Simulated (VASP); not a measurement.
# KNi under several levels and settings, part 3 of 5

Several runs on KNi, each with its own level, job or cell. The cell is invented: other elements were put on sites of a known structure type. It may not be a known or stable phase. Left out of this account: 1 further run (self-consistent run: it ended without a result to show).

VASP 6.6.1, plane waves and PAW; the level of theory is named at each step.

So far, pressure (GPa): step 2 (relaxation of the start cell) 0.00649; step 3 (k-mesh 7×7×5) -0.00470.

### 4. Reference run

Level of this step: PBE, spin-polarised from a ferromagnetic start (one magnetic atom a cell); plane waves and PAW (K_sv, Ni); invented cell (VASP).

A single point writes out density, ELF and potential.

INCAR

```
SYSTEM = KNi
PREC = Accurate
ENCUT = 400
EDIFF = 1E-06
NELM = 100
ISMEAR = -1
SIGMA = 0.05
LREAL = .FALSE.
ALGO = Normal
GGA = PE
ISPIN = 2
MAGMOM = 0 1
LMAXMIX = 4
LORBIT = 11
LWAVE = .FALSE.
LCHARG = .TRUE.
ISIF = 2
LELF = .TRUE.
LVHAR = .TRUE.
```

POSCAR

```
KNi
1.0
    2.1406669319     -2.1443870767      0.0000000000
    2.1406669319      2.1443870767      0.0000000000
    0.0000000000      0.0000000000      4.9402300675
K Ni
1 1
Direct
    0.5000000000      0.5000000000      0.5000000000
    0.0000000000      0.0000000000      0.0000000000
```

KPOINTS

```
Automatic mesh
0
Gamma
7 7 5
0 0 0
```

PAW data sets: K_sv and Ni (PBE family, release 64).

Run with:

```console
$ mpirun -np 1 vasp_std
```

The log of the run:

```text
[... set-up lines as in an earlier step ...]
 entering main loop
       N       E                     dE             d eps       ncg     rms          rms(c)
DAV:   1     0.106581512609E+03    0.10658E+03   -0.77144E+03  2712   0.114E+03
DAV:   2     0.130941809830E+01   -0.10527E+03   -0.10051E+03  2794   0.288E+02
DAV:   3    -0.479931029949E+01   -0.61087E+01   -0.60124E+01  4912   0.684E+01
DAV:   4    -0.493498531005E+01   -0.13568E+00   -0.13526E+00  3372   0.709E+00
DAV:   5    -0.493858590186E+01   -0.36006E-02   -0.35985E-02  4316   0.113E+00    0.101E+01
DAV:   6    -0.649765601122E+01   -0.15591E+01   -0.11707E+01  2728   0.464E+01    0.142E+01
DAV:   7    -0.456847646656E+01    0.19292E+01   -0.60222E+00  2970   0.302E+01    0.314E+00
DAV:   8    -0.459131276944E+01   -0.22836E-01   -0.37189E-01  3780   0.595E+00    0.353E+00
DAV:   9    -0.456019591372E+01    0.31117E-01   -0.11081E-01  3428   0.411E+00    0.851E-01
DAV:  10    -0.455953473206E+01    0.66118E-03   -0.10477E-02  3666   0.135E+00    0.297E-01
DAV:  11    -0.455972389845E+01   -0.18917E-03   -0.91507E-04  3198   0.295E-01    0.138E-01
DAV:  12    -0.455977721965E+01   -0.53321E-04   -0.14467E-04  3620   0.154E-01    0.848E-02
DAV:  13    -0.455977680733E+01    0.41232E-06   -0.98588E-05  3818   0.116E-01    0.253E-02
DAV:  14    -0.455978040282E+01   -0.35955E-05   -0.16112E-05  3578   0.347E-02    0.779E-03
DAV:  15    -0.455978070715E+01   -0.30433E-06   -0.12165E-06  2652   0.107E-02
   1 F= -.45597807E+01 E0= -.45531210E+01  d E =-.133195E-01  mag=     0.1391
```

Run time: 39 s. Hardware: 1 MPI rank of AMD EPYC 7R43, shared host; peak memory 0.13 GiB.

OUTCAR, selected parts (step 4):

```text
  LATTYP: Found a base centered orthorhombic cell.
 ALAT       =     4.2813338638
 B/A-ratio  =     1.0017378438
 C/A-ratio  =     1.1538997482

The static configuration has the point symmetry D_2h.

 Found     48 irreducible k-points:

   ENCUT  =  400.0 eV  29.40 Ry    5.42 a.u.   4.94  4.94  8.06*2*pi/ulx,y,z

   NELECT =      19.0000    total number of electrons

 E-fermi :   2.9358

 spin component 1
 k-point     1 :       0.0000    0.0000    0.0000
  band No.  band energies     occupation
    ...
      6       1.5872      1.00000
      7       1.6997      1.00000
      8       2.5758      0.99925
      9       2.5766      0.99924
     10       2.7502      0.97618
     11       5.5545      0.00000
     12       5.6155      0.00000
     13       6.9194      0.00000
     14      11.7646      0.00000

 k-point     2 :       0.1429    0.0000    0.0000
  band No.  band energies     occupation
    ...
      6       1.6549      1.00000
      7       1.8313      1.00000
      8       2.4566      0.99993
      9       2.5908      0.99899
     10       2.6876      0.99307
     11       5.5010      0.00000
     12       5.9621      0.00000
     13       7.2369      0.00000
     14      11.4947      0.00000

 k-point     3 :       0.2857   -0.0000    0.0000
  band No.  band energies     occupation
    ...
      6       1.8196      1.00000
      7       2.1154      1.00000
      8       2.2210      1.00000
      9       2.5517      0.99954
     10       2.6236      0.99806
     11       5.2133      0.00000
     12       6.6502      0.00000
     13       7.0218      0.00000
     14      10.4218      0.00000

 k-point     4 :       0.4286    0.0000    0.0000
  band No.  band energies     occupation
    ...
      6       2.0564      1.00000
      7       2.1118      1.00000
      8       2.4474      0.99994
      9       2.6125      0.99845
     10       2.6501      0.99671
     11       4.8044      0.00000
     12       4.8677      0.00000
     13       7.2835      0.00000
     14      10.2513      0.00000

  Total        0.0032339     -0.0041811     -0.0073327      0.0000000      0.0000000      0.0000000
  in kB        0.1142389     -0.1476961     -0.2590278      0.0000000      0.0000000      0.0000000
  external PRESSURE =      -0.0974950 kB  Pullay stress =       0.0000000 kB

 POSITION                                       TOTAL-FORCE (eV/Angst)
 -----------------------------------------------------------------------------------
      2.14067      0.00000      2.47012        -0.000000     -0.000000      0.000000
      0.00000      0.00000      0.00000         0.000000      0.000000      0.000000
 -----------------------------------------------------------------------------------
    total drift:                                0.000000      0.000000      0.000000

  FREE ENERGIE OF THE ION-ELECTRON SYSTEM (eV)
  ---------------------------------------------------
  free  energy   TOTEN  =        -4.5597807072 eV

  energy  without entropy=       -4.5464612243  energy(sigma->0) =       -4.55312097

 total charge
# of ion       s       p       d       tot
------------------------------------------
    1        1.984   5.569   0.071   7.624
    2        0.451   0.104   8.402   8.957
--------------------------------------------------
tot          2.435   5.673   8.473  16.582

 magnetization (x)
# of ion       s       p       d       tot
------------------------------------------
    1       -0.001  -0.001  -0.003  -0.005
    2       -0.005  -0.002   0.182   0.175
--------------------------------------------------
tot         -0.006  -0.004   0.179   0.170

[... 4 parts as in an earlier step ...]

[... 11 further parts left out ...]
```

With spin, VASP writes an ELF for each channel.

Numbers from this step:

```yaml
scf_cycles: 15
energy_at_zero_smearing: -4.553 eV
pressure: -0.009749 GPa
moment_of_the_cell_from_the_last_line_of_the_log: 0.1391 μB
```

Spin density in the ac plane of the cell as run, not the conventional one, at fractional y = 0.000, with atoms of Ni within 0.2 Å of it.

Ten even steps from '_' (0.00 e/Å³) to '@' (0.35 e/Å³):
```
##**++--__________________--++**
::::::..__________________..::::
________________________________
________________________________
________________________________
________________________________
________________________________
________________________________
________________________________
________________________________
________________________________
________________________________
________________________________
________________________________
________________________________
________________________________
________________________________
________________________________
________________________________
________________________________
________________________________
________________________________
::::::..__________________..::::
##**++--__________________--++**
@@@@##==..______________..==##@@
```
Columns run along a (3.0 Å), rows up along c (4.9 Å). Atoms in or near the plane, at fractional coordinates: Ni at (0.00, 0.00).

ELF of up spins in the ac plane of the cell as run, not the conventional one, at fractional y = 0.000, with atoms of Ni within 0.2 Å of it. It is the smooth field of the valence electrons, not physical close to the nuclei.

Ten even steps from '_' (0.00) to '@' (0.36):
```
______..--==++##%%##++==--..____
____..--==++++##%%##++++==--..__
..::--++++++**##%%##**++++++--::
++++********##########********++
**********######**######********
############**++++++**##########
@@@@@@%%**++--::::::--++**%%@@@@
@@@@%%**==::..........::==**%%@@
####++--::..__________..::--++##
++==--....______________....--==
::::....__________________....::
::....______________________....
::....______________________....
::::....__________________....::
++==--....______________....--==
####++--::..__________..::--++##
@@@@%%**==::..........::==**%%@@
@@@@@@%%**++--::::::--++**%%@@@@
############**++++++**##########
**********######**######********
++++********##########********++
..::--++++++**##%%##**++++++--::
____..--==++++##%%##++++==--..__
______..--==++##%%##++==--..____
%%______::====##%%##====::______
```
Columns run along a (3.0 Å), rows up along c (4.9 Å). Atoms in or near the plane, at fractional coordinates: Ni at (0.00, 0.00).

ELF of down spins in the ac plane of the cell as run, not the conventional one, at fractional y = 0.000, with atoms of Ni within 0.2 Å of it. It is the smooth field of the valence electrons, not physical close to the nuclei.

Ten even steps from '_' (0.00) to '@' (0.38):
```
______..::--==##@@##==--::..____
____..::====++##@@##++====::..__
..::--++++++**%%%%%%**++++++--::
==++++******####%%####******++++
**********##############********
############**++++++**##########
@@@@@@%%**++----::----++**%%@@@@
@@@@%%**==::..........::==**%%@@
%%##++--::..__________..::--++##
++==--....______________....--==
--::....__________________....::
::::..______________________..::
::::..______________________..::
--::....__________________....::
++==--....______________....--==
%%##++--::..__________..::--++##
@@@@%%**==::..........::==**%%@@
@@@@@@%%**++----::----++**%%@@@@
############**++++++**##########
**********##############********
==++++******####%%####******++++
..::--++++++**%%%%%%**++++++--::
____..::====++##@@##++====::..__
______..::--==##@@##==--::..____
%%______::--==##@@##==--::______
```
Columns run along a (3.0 Å), rows up along c (4.9 Å). Atoms in or near the plane, at fractional coordinates: Ni at (0.00, 0.00).

In this run the pressure is -0.01 GPa, small enough to go on.

### 5. A single point (revPBE + D3(BJ), through ASE), changed input

This step: revPBE with D3(BJ), spin-polarised from a ferromagnetic start (one magnetic atom a cell); plane waves and PAW (K_sv, Ni_pv); invented cell (VASP 6.6.1).

A single point gives energy, forces and stress at these settings. revPBE by itself binds more weakly than PBE and expands cells; dispersion terms fitted to it are the larger for that. A dispersion term adds the long-range attraction that semilocal functionals lack. D3 with Becke-Johnson damping keeps a finite attraction at short range. Some settings are moved from the usual, to see what they do.

run.py

```python
import numpy as np
from ase.calculators.vasp import Vasp
from ase import Atoms
from ase.dft.bandgap import bandgap

atoms = Atoms(['K', 'Ni'],
              cell=[[2.14066693, -2.14438708, 0.0], [2.14066693, 2.14438708, 0.0], [0.0, 0.0, 4.94023007]],
              scaled_positions=[[0.5, 0.5, 0.5], [0.0, 0.0, 0.0]],
              pbc=True)

calc = Vasp(
    xc='revpbe',
    pp='PBE',
    prec='High',
    encut=480,
    ediff=1e-06,
    nelm=100,
    ismear=-1,
    sigma=0.1,
    lreal=False,
    algo='Normal',
    ivdw=12,
    ispin=2,
    lmaxmix=4,
    lorbit=11,
    lwave=False,
    lcharg=False,
    isif=2,
    maxmix=10,
    pp_version='64',
    setups={'K': '_sv', 'Ni': '_pv'},
    kpts=(4, 4, 2),
    gamma=True,
    txt='vasp.out',
    magmom=[0.0, 1.0],
)
atoms.calc = calc

print("energy (eV):", round(atoms.get_potential_energy(), 6))
print("Fermi level (eV):", round(calc.get_fermi_level(), 4))
print("forces (eV/A):")
print(np.round(atoms.get_forces(), 4))
print("stress (GPa, Voigt, tension positive):", np.round(atoms.get_stress() * 160.21766, 3))
print("magnetic moment (muB):", round(atoms.get_magnetic_moment(), 3))
gap, p1, p2 = bandgap(calc, direct=False)
print("gap on the mesh (eV):", round(gap, 4))
```

Potentials, in the order of the species: K_sv and Ni_pv (PBE family, release 64).

Run with:

```console
$ export ASE_VASP_COMMAND="mpirun -np 1 vasp_std"
$ python run.py
```

The log of the run:

```text
energy (eV): -5.13506
Fermi level (eV): 2.7619
forces (eV/A):
[[ 0. -0.  0.]
 [ 0.  0.  0.]]
stress (GPa, Voigt, tension positive): [ 3.134  3.166  1.819 -0.    -0.    -0.   ]
magnetic moment (muB): 0.133
gap on the mesh (eV): 0.0
```

Elapsed: 38 s, on 1 MPI rank; peak memory 0.12 GiB.

The INCAR that ASE wrote:

```
ENCUT = 480.000000
SIGMA = 0.100000
EDIFF = 1.00e-06
ALGO = Normal
GGA = RE
PREC = High
ISIF = 2
ISMEAR = -1
ISPIN = 2
LMAXMIX = 4
LORBIT = 11
MAXMIX = 10
NELM = 100
IVDW = 12
MAGMOM = 1*0.0000 1*1.0000
LCHARG = .FALSE.
LWAVE = .FALSE.
LREAL = .FALSE.
```

The KPOINTS that ASE wrote:

```
KPOINTS created by Atomic Simulation Environment
0
Gamma
4 4 2
0 0 0
```

vasp.out:

```text
[banner, memory and clock lines left out]
running    1 mpi-ranks, on    1 nodes
 distrk:  each k-point on    1 cores,    1 groups
 distr:  one band on    1 cores,    1 groups

 POSCAR found type information on POSCAR K Ni
 POSCAR found :  2 types and       2 ions
|                                                                             |
|               ----> ADVICE to this user running VASP <----                  |
|                                                                             |
|     You enforced a specific xc type in the INCAR file but a different       |
|     [... a line on the potential file left out ...]
|     I HOPE YOU KNOW WHAT YOU ARE DOING!                                     |
|                                                                             |

 LDA part: xc-table for (Slater+PW92), standard interpolation
 POSCAR, INCAR and KPOINTS ok, starting setup
 FFT: planning ... GRIDC
 FFT: planning ... GRID_SOFT
 FFT: planning ... GRID
 WAVECAR not read
 entering main loop
       N       E                     dE             d eps       ncg     rms          rms(c)
DAV:   1     0.178655476469E+03    0.17866E+03   -0.15569E+04  1200   0.145E+03
DAV:   2     0.362133690825E+01   -0.17503E+03   -0.17195E+03   954   0.420E+02
DAV:   3    -0.416987579224E+01   -0.77912E+01   -0.77342E+01  1687   0.831E+01
DAV:   4    -0.434995044243E+01   -0.18007E+00   -0.17971E+00  1155   0.782E+00
DAV:   5    -0.435462918821E+01   -0.46787E-02   -0.46783E-02  1448   0.104E+00    0.932E+00
DAV:   6    -0.544910285108E+01   -0.10945E+01   -0.15398E+01  1027   0.343E+01    0.130E+01
DAV:   7    -0.412744454893E+01    0.13217E+01   -0.81812E+00  1063   0.246E+01    0.312E+00
DAV:   8    -0.413904838689E+01   -0.11604E-01   -0.32192E-01  1234   0.305E+00    0.290E+00
DAV:   9    -0.412005286487E+01    0.18996E-01   -0.15276E-01  1260   0.366E+00    0.646E-01
DAV:  10    -0.412105457843E+01   -0.10017E-02   -0.78413E-03  1104   0.793E-01    0.205E-01
DAV:  11    -0.412106970664E+01   -0.15128E-04   -0.52330E-04  1225   0.201E-01    0.102E-01
DAV:  12    -0.412113440433E+01   -0.64698E-04   -0.26255E-04  1248   0.134E-01    0.636E-02
DAV:  13    -0.412116105874E+01   -0.26654E-04   -0.76452E-05  1279   0.642E-02    0.326E-02
DAV:  14    -0.412117172606E+01   -0.10667E-04   -0.37452E-05  1132   0.464E-02    0.214E-02
DAV:  15    -0.412117778376E+01   -0.60577E-05   -0.18521E-05  1179   0.270E-02    0.189E-02
DAV:  16    -0.412118292703E+01   -0.51433E-05   -0.28448E-05  1181   0.354E-02    0.137E-02
DAV:  17    -0.412118648397E+01   -0.35569E-05   -0.39614E-05  1149   0.382E-02    0.698E-03
DAV:  18    -0.412118779704E+01   -0.13131E-05   -0.11154E-05  1171   0.197E-02    0.299E-03
DAV:  19    -0.412118802863E+01   -0.23158E-06   -0.25633E-06   617   0.110E-02
   1 F= -.51681890E+01 E0= -.51350602E+01  d E =-.662574E-01  mag=     0.1324
```

From OUTCAR (step 5):

```text
   k-points           NKPTS =     14   k-points in BZ     NKDIM =     14   number of bands    NBANDS=     17

   ENCUT  =  480.0 eV  35.28 Ry    5.94 a.u.   5.41  5.41  8.83*2*pi/ulx,y,z

   NELECT =      25.0000    total number of electrons

 E-fermi :   2.7619

 spin component 1
 k-point     1 :       0.0000    0.0000    0.0000
  band No.  band energies     occupation
    ...
      9       1.4130      1.00000
     10       1.4896      1.00000
     11       2.3345      0.98625
     12       2.3354      0.98613
     13       2.5095      0.92581
     14       5.3126      0.00000
     15       5.4610      0.00000
     16       6.7451      0.00000
     17      11.5149      0.00000

 k-point     2 :       0.2500    0.0000    0.0000
  band No.  band energies     occupation
    ...
      9       1.5887      0.99999
     10       1.8298      0.99991
     11       2.0366      0.99929
     12       2.3462      0.98459
     13       2.3735      0.97984
     14       5.0755      0.00000
     15       6.3164      0.00000
     16       7.1306      0.00000
     17      10.3107      0.00000

 Edisp (eV)   -1.04700

  Total      -0.88708    -0.89625    -0.51501     0.00000     0.00000     0.00000
  in kB     -31.33600   -31.66012   -18.19254     0.00000     0.00000     0.00000
  external pressure =      -27.06 kB  Pullay stress =        0.00 kB

 POSITION                                       TOTAL-FORCE (eV/Angst)
 -----------------------------------------------------------------------------------
      2.14067      0.00000      2.47012         0.000000     -0.000000      0.000000
      0.00000      0.00000      0.00000         0.000000      0.000000      0.000000
 -----------------------------------------------------------------------------------
    total drift:                               -0.000000     -0.000000     -0.000000

  FREE ENERGIE OF THE ION-ELECTRON SYSTEM (eV)
  ---------------------------------------------------
  free  energy   TOTEN  =        -5.1681889660 eV

  energy  without entropy=       -5.1019315163  energy(sigma->0) =       -5.13506024

 magnetization (x)
# of ion       s       p       d       tot
------------------------------------------
    1       -0.001  -0.001  -0.003  -0.005
    2       -0.002  -0.003   0.184   0.179
--------------------------------------------------
tot         -0.003  -0.004   0.180   0.174

[... 1 part as in an earlier step ...]

[... 19 further parts left out ...]
```

The run converged; its settings lie outside those of the reference runs, so its numbers are set aside.

Settings moved from the usual: MAXMIX = 10, k-mesh = 4×4×2 and PREC = High.

PREC = High changes the FFT grids. MAXMIX acts on the way to self-consistency or on speed; a fully converged result doesn't depend on them, though slow mixing can meet EDIFF with the stress still off.

(Part 3 of 5 ends here.)

[Lines on the potential files, build, host, timing and source positions are cut from VASP's logs without a mark.]

[Logs are printed without paths, hosts, clocks, repeated set-up lines and the standing remarks that a program may print on its own settings, such as how far it seeks lower states.]

[Hosts, paths, dates, database ids (printed as entryN), source tags and the programs' standing remarks are cut or masked in the printed files.]

[A measured line is paired with the nearest computed mode of its activity, which favours agreement.]

[In band tables of VASP the shares of atoms and orbitals are scaled to a sum of 1 inside the atoms' spheres.]
